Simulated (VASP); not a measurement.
# Ta12N19 (a cell with a defect) in VASP: notebook, part 2 of 2

VASP 6.6.1.

## 4. Single point, PBEsol, collinear spin

File INCAR:

```
ALGO = Normal
EDIFF = 1E-6
ENCUT = 520
GGA = PS
GGA_COMPAT = False
ISIF = 2
ISMEAR = -1
ISPIN = 2
LASPH = True
LCHARG = False
LMAXMIX = 4
LORBIT = 11
LREAL = Auto
LWAVE = False
MAGMOM = 0.11 0.06 0.07 0.04 0.12 0.02 0.1 0.07 0.04 0.05 0.11 0.04 0 -0.01 0 0.02 0 0.01 -0.01 -0.01 -0.01 0.01 -0.01 0 0.02 0 0.02 -0.01 0 -0.01 0.01
NBANDS = 138
NELECT = 228.0
NELM = 200
NUPDOWN = 2.0
PREC = Accurate
SIGMA = 0.01
```

File KPOINTS:

```
k-points
0
Gamma
  1 1 1
```

File POSCAR:

```
Ta12N19
1.0
    1.9387053243     -5.1062032507      0.0000000000
    3.8774106485     10.2124065013      0.0000000000
    0.0000000000      0.0000000000     10.2351147877
Ta N
12 19
Direct
    0.1961779763      0.3976549029      0.2540252778
    0.8617561180      0.0669090828      0.4431647720
    0.1379742604      0.4356297071      0.5593008307
    0.1334065463      0.4333284096      0.9404896853
    0.8069851685      0.1050465576      0.7498193887
    0.8672373332      0.0686233313      0.0608248915
    0.1853563770      0.8952492983      0.2496184482
    0.8715393564      0.5667212176      0.4441291019
    0.1531389671      0.9429813576      0.5582836416
    0.1247156554      0.9302938224      0.9387145826
    0.8120517215      0.6023245879      0.7498185545
    0.8681777669      0.5667903280      0.0629755676
    0.0672212617      0.4846576808      0.3800223343
    0.6908226960      0.1646047487      0.5709011397
    0.3188259611      0.3462461864      0.4321939979
    0.6873560272      0.1532531896      0.9256181593
    0.2511021032      0.3841819267      0.7468795865
    0.3071093900      0.3452626267      0.0736203523
    0.0388631970      0.4706453579      0.1210182594
    0.9553825440      0.0275102537      0.8792960041
    0.7604834503      0.1165049738      0.2517956487
    0.9184270949      0.0086626985      0.6204774100
    0.0281028383      0.9703188712      0.3790271169
    0.2917469161      0.8453509607      0.4315551277
    0.6902269601      0.6533285805      0.9300051351
    0.2138212597      0.8819334578      0.7436708853
    0.3056579319      0.8474945520      0.0719729849
    0.0321546913      0.9704135751      0.1201770680
    0.9605915057      0.5275550059      0.8812060943
    0.7681741718      0.6163563163      0.2500071245
    0.9861330846      0.5370540971      0.6262680646
```

Potentials or basis: VASP PAW PBE potentials, release 64 (Ta_pv, N).

On the command line:

```bash
> cat potpaw_PBE.64/Ta_pv/POTCAR potpaw_PBE.64/N/POTCAR > POTCAR
> mpirun -np 1 vasp_gam > vasp.out
```

OUTCAR:

```text
EDIFF = 1E-6
   ENCUT = 520
   GGA = PS
   ISIF = 2
   ISMEAR = -1
   ISPIN = 2
   LASPH = True
   LORBIT = 11
   LREAL = Auto
   NELECT = 228.0
   NELM = 200
   NUPDOWN = 2.0
   PREC = Accurate

 ion  position               nearest neighbor table
   1  0.196  0.398  0.254-  13 2.02  21 2.04  19 2.06  30 2.07  18 2.15  15 2.16   3 3.20   2 3.20
                             6 3.22  12 3.25   8 3.26   4 3.28
   2  0.862  0.067  0.443-  23 1.95  22 2.02  15 2.04  24 2.07  21 2.21  14 2.28   9 3.00   1 3.20
                             5 3.21   9 3.22   7 3.27   3 3.29
   3  0.138  0.436  0.559-  31 1.94  14 1.98  13 2.03  17 2.21  15 2.25   8 2.95   1 3.20   5 3.22
                            11 3.26   2 3.29   8 3.30
   4  0.133  0.433  0.940-  29 1.94  25 2.03  19 2.04  16 2.04  18 2.25  17 2.27  12 2.99   5 3.21
                            11 3.27   1 3.28   6 3.29  12 3.32
   5  0.807  0.105  0.750-  17 2.03  20 2.04  22 2.05  16 2.11  26 2.15  14 2.19   9 3.21   4 3.21
                             2 3.21   3 3.22   6 3.26  10 3.26
   6  0.867  0.069  0.061-  28 1.94  18 2.01  27 2.04  20 2.05  21 2.21  16 2.26  10 3.00   1 3.22
                             5 3.26   7 3.26   4 3.29  10 3.34
   7  0.185  0.895  0.250-  30 2.02  28 2.04  23 2.05  21 2.09  27 2.13  24 2.14  12 3.20   9 3.23
                            10 3.25   8 3.25   6 3.26   2 3.27
   8  0.872  0.567  0.444-  13 1.95  15 2.01  24 2.02  31 2.07  30 2.24   3 2.95  11 3.20   7 3.25
                             1 3.26   3 3.30   9 3.34
   9  0.153  0.943  0.558-  14 1.97  22 1.98  23 2.06  26 2.12  24 2.14   2 3.00   5 3.21   2 3.22
[... 12 lines left out ...]
  18  0.307  0.345  0.074-   6 2.01  12 2.04   1 2.15   4 2.25
  19  0.039  0.471  0.121-  12 1.95   4 2.04   1 2.06
  20  0.955  0.028  0.879-  10 1.96   5 2.04   6 2.05
  21  0.760  0.117  0.252-   1 2.04   7 2.09   2 2.21   6 2.21
  22  0.918  0.009  0.620-   9 1.98   2 2.02   5 2.05
  23  0.028  0.970  0.379-   2 1.95   7 2.05   9 2.06
  24  0.292  0.845  0.432-   8 2.02   2 2.07   7 2.14   9 2.14
  25  0.690  0.653  0.930-  10 2.01   4 2.03  11 2.17  12 2.25
  26  0.214  0.882  0.744-  11 2.03   9 2.12   5 2.15  10 2.21
  27  0.306  0.847  0.072-  12 2.04   6 2.04   7 2.13  10 2.23
  28  0.032  0.970  0.120-   6 1.94   7 2.04  10 2.06
  29  0.961  0.528  0.881-   4 1.94  11 2.03  12 2.06
  30  0.768  0.616  0.250-   7 2.02   1 2.07  12 2.17   8 2.24
  31  0.986  0.537  0.626-   3 1.94  11 2.01   8 2.07

  LATTYP: Found a simple monoclinic cell.
 ALAT       =     5.4618577400
 B/A-ratio  =     1.8739255533
 C/A-ratio  =     1.4170164757
 COS(beta)  =    -0.3500539071

  Lattice vectors:

 A1 = (   1.9387053243,  -5.1062032507,   0.0000000000)
 A2 = (   0.0000000000,   0.0000000000, -10.2351147877)
 A3 = (   5.8161159728,   5.1062032506,   0.0000000000)

Analysis of symmetry for initial positions (statically):
=====================================================================
 Subroutine PRICEL returns:
 Original cell was already a primitive cell.

 Routine SETGRP: Setting up the symmetry group for a
 simple monoclinic supercell.

 Subroutine GETGRP returns: Found  1 space group operations
 (whereof  1 operations were pure point group operations)
 out of a pool of  4 trial point group operations.

The static configuration has the point symmetry C_1 .

Analysis of symmetry for dynamics (positions and initial velocities):
=====================================================================
 Subroutine PRICEL returns:
 Original cell was already a primitive cell.

 Routine SETGRP: Setting up the symmetry group for a
 simple monoclinic supercell.

[... 167 lines left out ...]
   ISMEAR =    -1;   SIGMA  =   0.01  broadening in eV -4-tet -1-fermi 0-gaus
   EFERMI_NEDOS =   21; number of points for ismear=-14 and -15
   IALGO  =     38    algorithm
   IMIX   =      4    mixing-type and parameters
     AMIX     =   0.40;   BMIX     =  1.00
     AMIX_MAG =   1.60;   BMIX_MAG =  1.00
  volume/ion in A,a.u.               =      13.07        88.23
  Fermi-wavevector in a.u.,A,eV,Ry     =   1.351447  2.553864 24.849791  1.826408
  Thomas-Fermi vector in A             =   2.478868
   LORBIT       =     11    0 simple, 1 ext, 2 COOP (PROOUT), +10 PAW based schemes
   GGA     = PS    functional components
   LHFCALC =     F    Hartree Fock is set to
   AEXX    =    0.0000 exact exchange contribution
   IVDW    =     0    specifies the selected vdW correction
   LEPSILON=     F    determine dielectric tensor
   LRPA    =     F    only Hartree local field effects (RPA)
 spin polarized calculation
  energy-cutoff  :      520.00
  volume of cell :      405.29
 maximum number of plane-waves:      5462
 NGX is ok and might be reduce to    42
   NGX = 21   NGY = 41   NGZ = 39

 number of electron     228.0000006 magnetization       1.9999922

 Free energy of the ion-electron system (eV)
  ---------------------------------------------------
  ext. energy  EPLUGINS =         0.00000000
  ---------------------------------------------------
  free energy    TOTEN  =      -341.36607818 eV

  energy without entropy =     -341.36438365  energy(sigma->0) =     -341.36523092

 E-fermi :   4.6732     XC(G=0): -11.4061

 val. band max:        5.1145998306   @ k =   0.0000   0.0000   0.0000
 cond. band min:       5.1961866034   @ k =   0.0000   0.0000   0.0000
 fundamental gap:      0.0815867728
 Fermi energy:         5.1553972254

 spin component 1

 k-point     1 :       0.0000    0.0000    0.0000
  band No.  band energies     occupation
      1     -31.1511      1.00000
      2     -31.0801      1.00000
      3     -31.0272      1.00000
      4     -30.9828      1.00000
      5     -30.9669      1.00000
      6     -30.9494      1.00000
[... 118 lines left out ...]
    125       6.7090      0.00000
    126       6.7899      0.00000
 Fermi energy:         4.6731761270

 spin component 2

 k-point     1 :       0.0000    0.0000    0.0000
  band No.  band energies     occupation
      1     -31.1005      1.00000
      2     -31.0325      1.00000
      3     -30.9570      1.00000
      4     -30.9077      1.00000
      5     -30.8857      1.00000
      6     -30.8791      1.00000
[... 118 lines left out ...]
    125       6.8465      0.00000
    126       6.8754      0.00000
 [bands above 126 left out]

------------------------ aborting loop because EDIFF is reached ----------------------------------------

  FORCE on cell =-STRESS in cart. coord.  units (eV):
  Direction    XX          YY          ZZ          XY          YZ          ZX
  --------------------------------------------------------------------------------------
  -------------------------------------------------------------------------------------
  Total       10.2401531      5.9826966      7.8617942     -0.0740563      1.3922128     -0.0909445
  in kB       40.4812972     23.6507517     31.0791866     -0.2927590      5.5036855     -0.3595212
  external PRESSURE =      31.7370785 kB  Pullay stress =       0.0000000 kB

 VOLUME and BASIS-vectors are now :
 -----------------------------------------------------------------------------
  energy-cutoff  :      520.00
  volume of cell :      405.29
      direct lattice vectors                 reciprocal lattice vectors
     1.938705324 -5.106203251  0.000000000     0.257904073 -0.097920113  0.000000000
     3.877410649 10.212406501  0.000000000     0.128952037  0.048960057  0.000000000
     0.000000000  0.000000000 10.235114788     0.000000000  0.000000000  0.097702861

 POSITION                                       TOTAL-FORCE (eV/Angst)
 -----------------------------------------------------------------------------------
      1.92220      3.05929      2.59998         0.181595     -1.275513     -0.867578
      1.93013     -3.71700      4.53584        -0.721215      0.173874     -0.287907
      1.95661      3.74430      5.72451         0.739090     -1.966910      0.459355
      1.93883      3.74412      9.62602         0.638505     -1.112493      0.651239
      1.97182     -3.04785      7.67449        -0.265200      1.029254      0.250076
      1.94740     -3.72748      0.62255        -1.053846      0.712051     -0.195491
[... 23 lines left out ...]
      3.87913      2.37203      2.55885        -0.285956      0.778459      0.522182
      3.99420      0.44922      6.40993         0.047516      0.041314     -1.217106
 -----------------------------------------------------------------------------------
    total drift:                               -0.000840     -0.001879     -0.003699

  FREE ENERGIE OF THE ION-ELECTRON SYSTEM (eV)
  ---------------------------------------------------
  free  energy   TOTEN  =      -341.3660781762 eV

  energy  without entropy=     -341.3643836548  energy(sigma->0) =     -341.36523092

 total charge

# of ion       s       p       d       tot
------------------------------------------
    1        0.354   6.301   2.258   8.913
    2        0.354   6.308   2.320   8.983
    3        0.373   6.295   2.273   8.941
    4        0.356   6.311   2.297   8.964
    5        0.345   6.292   2.267   8.904
    6        0.358   6.318   2.288   8.964
[... 23 lines left out ...]
   30        1.246   2.532   0.000   3.778
   31        1.270   2.510   0.000   3.780
--------------------------------------------------
tot         28.099 123.755  27.463 179.318

 magnetization (x)

# of ion       s       p       d       tot
------------------------------------------
    1        0.002   0.002   0.193   0.197
    2        0.001   0.001   0.108   0.110
    3        0.003   0.001   0.126   0.130
    4        0.001   0.001   0.082   0.084
    5        0.002   0.003   0.209   0.214
    6        0.000   0.001   0.048   0.048
[... 23 lines left out ...]
   30       -0.001  -0.010   0.000  -0.011
   31       -0.000   0.009   0.000   0.009
--------------------------------------------------
tot          0.006  -0.002   1.510   1.513
```

Run time: 4 min. Hardware: 1 thread of Intel Xeon 6975P-C (Granite Rapids), shared host; peak memory 0.81 GiB.

Results:

- Free energy: -341.3661 eV
- Largest force: 2.151 eV/Å
- Net moment: 2.00 μB per cell
- Site moments: Ta +0.20, +0.11, +0.13, +0.08, +0.21, +0.05, +0.17, +0.09 (each value once); N -0.01, -0.00, +0.01, +0.00 (each value once) μB
- Valence electrons inside the program's atomic spheres: Ta 8.91, 8.98, 8.94, 8.96, 8.90, 8.92, 8.93, 8.97 (each value once); N 3.79, 3.81, 3.78, 3.80, 3.76, 3.77 (each value once)

Forces on the atoms (eV/Å):
```
Ta   0.182 -1.276 -0.868
Ta  -0.721  0.174 -0.288
Ta   0.739 -1.967  0.459
Ta   0.639 -1.112  0.651
Ta  -0.265  1.029  0.250
Ta  -1.054  0.712 -0.195
Ta   0.715 -1.024 -0.563
Ta  -0.517  1.116 -0.964
Ta   0.214 -0.584  0.138
Ta   0.835 -0.641  0.359
Ta  -0.066  1.596  0.705
Ta  -0.615  0.669 -0.352
N    0.643  0.536  1.071
N   -0.295  0.811  0.037
N   -0.001 -0.209  0.687
N    0.251  0.819 -0.024
N    0.091 -0.428 -0.289
N    0.128 -0.657  0.174
N    0.386  0.139 -0.519
N   -0.363 -0.051  0.448
N   -0.125  0.913  0.141
N   -0.248 -0.364 -0.992
N    0.195  0.421  0.808
N   -0.191 -0.487  0.492
N   -0.066  0.683 -0.352
N    0.027 -1.029 -0.085
N   -0.230 -0.911  0.047
N    0.452  0.218 -0.585
N   -0.500  0.083  0.305
N   -0.286  0.778  0.522
N    0.048  0.041 -1.217
```

Caveat: the k points lie up to 1.23 Å⁻¹ apart; the cell carries a net charge on a neutralising background, which shifts energy and pressure; the cell is charged against a uniform background, so pressure and absolute levels hang on convention; the moment is held away from its start; the PAW data sets were made with another functional, which shifts forces and pressure a little; spin-orbit coupling is left out, which moves the levels of the heavy elements; the total moment is fixed, so each spin has its own Fermi level.
